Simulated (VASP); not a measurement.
## Ca4Ta4O13 (a cell with a defect) (Microlite): electric field gradients with PBE

The system is Ca4Ta4O13 (a cell with a defect) (Microlite).

```xyz
21
Lattice="0.0000 5.1850 5.1850 5.1850 0.0000 5.1850 5.1850 5.1850 0.0000" Properties=species:S:1:pos:R:3 pbc="T T T"
Ca    6.4812    6.4812    6.4812
Ca    6.4812    3.8887    3.8887
Ca    3.8887    3.8887    6.4812
Ca    3.8887    6.4812    3.8887
Ta    1.2962    1.2962    1.2962
Ta    1.2962    3.8887    3.8887
Ta    3.8887    3.8887    1.2962
Ta    3.8887    1.2962    3.8887
O     7.7775    7.7775    7.7775
O     2.0740    5.1850    5.1850
O     2.5925    4.6665    2.5925
O     8.2960    5.1850    5.1850
O     2.5925    0.5185    2.5925
O     5.1850    2.0740    5.1850
O     2.5925    2.5925    4.6665
O     5.1850    8.2960    5.1850
O     2.5925    2.5925    0.5185
O     0.5185    2.5925    2.5925
O     5.1850    5.1850    2.0740
O     4.6665    2.5925    2.5925
O     5.1850    5.1850    8.2960
```

The cell isn't the ideal one: O vacancy, charge +2, host positions.

```yaml
Program: VASP 6.6.1
Task: electric field gradients
Functional: PBE
Potentials_or_basis: VASP PAW PBE potentials, release 64 (Ca_sv, Ta_pv, O)
Cutoff: 520 eV
k_mesh: 3 × 3 × 3
Occupations: fermi-dirac, width 0.01 eV
Spin: no spin polarisation
Dipole_correction: no
Charge: 2
Further_INCAR_settings: LREAL = Auto; ALGO = Fast; EDIFF = 1e-08; NBANDS = 97; NELECT = 160.0
```

```
Largest force          : 2.248 eV/Å
Band gap on the k mesh : 2.16 eV, indirect (least direct gap 2.24 eV)
```

Forces in eV/Å, atoms in the order of the input:
```
Ca   1.298  1.298  1.298
Ca   1.298 -1.298 -1.298
Ca  -1.298 -1.298  1.298
Ca  -1.298  1.298 -1.298
Ta   0.149  0.149  0.149
Ta   0.149 -0.149 -0.149
Ta  -0.149 -0.149  0.149
Ta  -0.149  0.149 -0.149
O    0.000  0.000  0.000
O    0.165  0.000  0.000
O    0.000 -0.529  0.000
O   -0.165  0.000  0.000
O    0.000  0.529  0.000
O    0.000  0.165  0.000
O    0.000  0.000 -0.529
O    0.000 -0.165  0.000
O    0.000  0.000  0.529
O    0.529  0.000  0.000
O    0.000  0.000  0.165
O   -0.529  0.000  0.000
O    0.000  0.000 -0.165
```

Levels at points of the mesh, in eV from the valence-band top:
| k point | band 77 | band 78 | band 79 | band 80 | band 81 | band 82 | band 83 | band 84 |
| --- | --- | --- | --- | --- | --- | --- | --- | --- |
| (0.00, 0.00, 0.00) | -0.69 | -0.08 | -0.08 | -0.08 | 2.16 | 3.49 | 3.49 | 3.73 |

Electric field gradients, principal values (V/Å²):
```csv
atom,Vxx,Vyy,Vzz
1 Ca,-12.945,-12.945,25.891
2 Ca,-12.945,-12.946,25.891
3 Ca,-12.945,-12.946,25.891
4 Ca,-12.945,-12.946,25.891
5 Ta,-89.427,-89.427,178.853
6 Ta,-89.426,-89.427,178.853
7 Ta,-89.426,-89.427,178.853
8 Ta,-89.426,-89.427,178.853
9 O,0.000,0.000,0.001
10 O,-1.697,-17.030,18.727
11 O,-0.591,-3.991,4.582
12 O,-1.699,-17.029,18.727
13 O,-0.590,-3.992,4.582
14 O,-1.697,-17.030,18.727
15 O,-0.591,-3.991,4.582
16 O,-1.699,-17.029,18.727
17 O,-0.590,-3.992,4.582
18 O,-0.590,-3.992,4.582
19 O,-1.697,-17.030,18.727
20 O,-0.591,-3.991,4.582
21 O,-1.699,-17.029,18.727
```

Run time: 13 min on 1 thread of Intel(R) Xeon(R) Platinum 8375C CPU @ 2.90GHz (Ice Lake), on a shared host, peak memory 0.45 GiB.

Caveat: the cell carries a net charge on a neutralising background, which shifts energy and pressure; the cell is charged against a uniform background, so pressure and absolute levels hang on convention; spin-orbit coupling is left out, which moves the levels of the heavy elements.
